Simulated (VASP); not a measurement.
SrC2, 3 atoms in the cell. The structure is tetragonal, space group I4/mmm (No. 139). Conventional cell: a = 4.123 Å, b = 4.123 Å, c = 6.806 Å, α = 90.00°, β = 90.00°, γ = 90.00°. Around Sr (site symmetry 4/mmm) lie 10 C at 2.77 to 2.98 Å. Around C (site symmetry 4mm) lie 1 C at 1.26 Å. 

```yaml
Program: VASP 6.6.1
Task: single point
Functional: PBE
Potentials_or_basis: VASP PAW PBE potentials, release 64 (Sr_sv, C)
Cutoff: 520 eV
k_mesh: 10 × 10 × 10
Occupations: gaussian, width 0.02 eV
Spin: no spin polarisation
Dipole_correction: no
Further_INCAR_settings: ALGO = Fast; EDIFF = 1e-07; NBANDS = 16
```

Potentials or basis: VASP PAW PBE potentials, release 64 (Sr_sv, C).

The run is started by

```console
$ cat potpaw_PBE.64/Sr_sv/POTCAR potpaw_PBE.64/C/POTCAR > POTCAR
$ mpirun -np 1 vasp_std > vasp.out
```

Hardware: 1 thread of Intel(R) Xeon(R) 6975P-C (Granite Rapids) (shared host).

Question: How long does it take, and how much memory?

Answer: It took 91 s on 1 thread of Intel(R) Xeon(R) 6975P-C (Granite Rapids), with other jobs on the host, peak memory 0.27 GiB. Counts: scf iterations 23, k points 102.
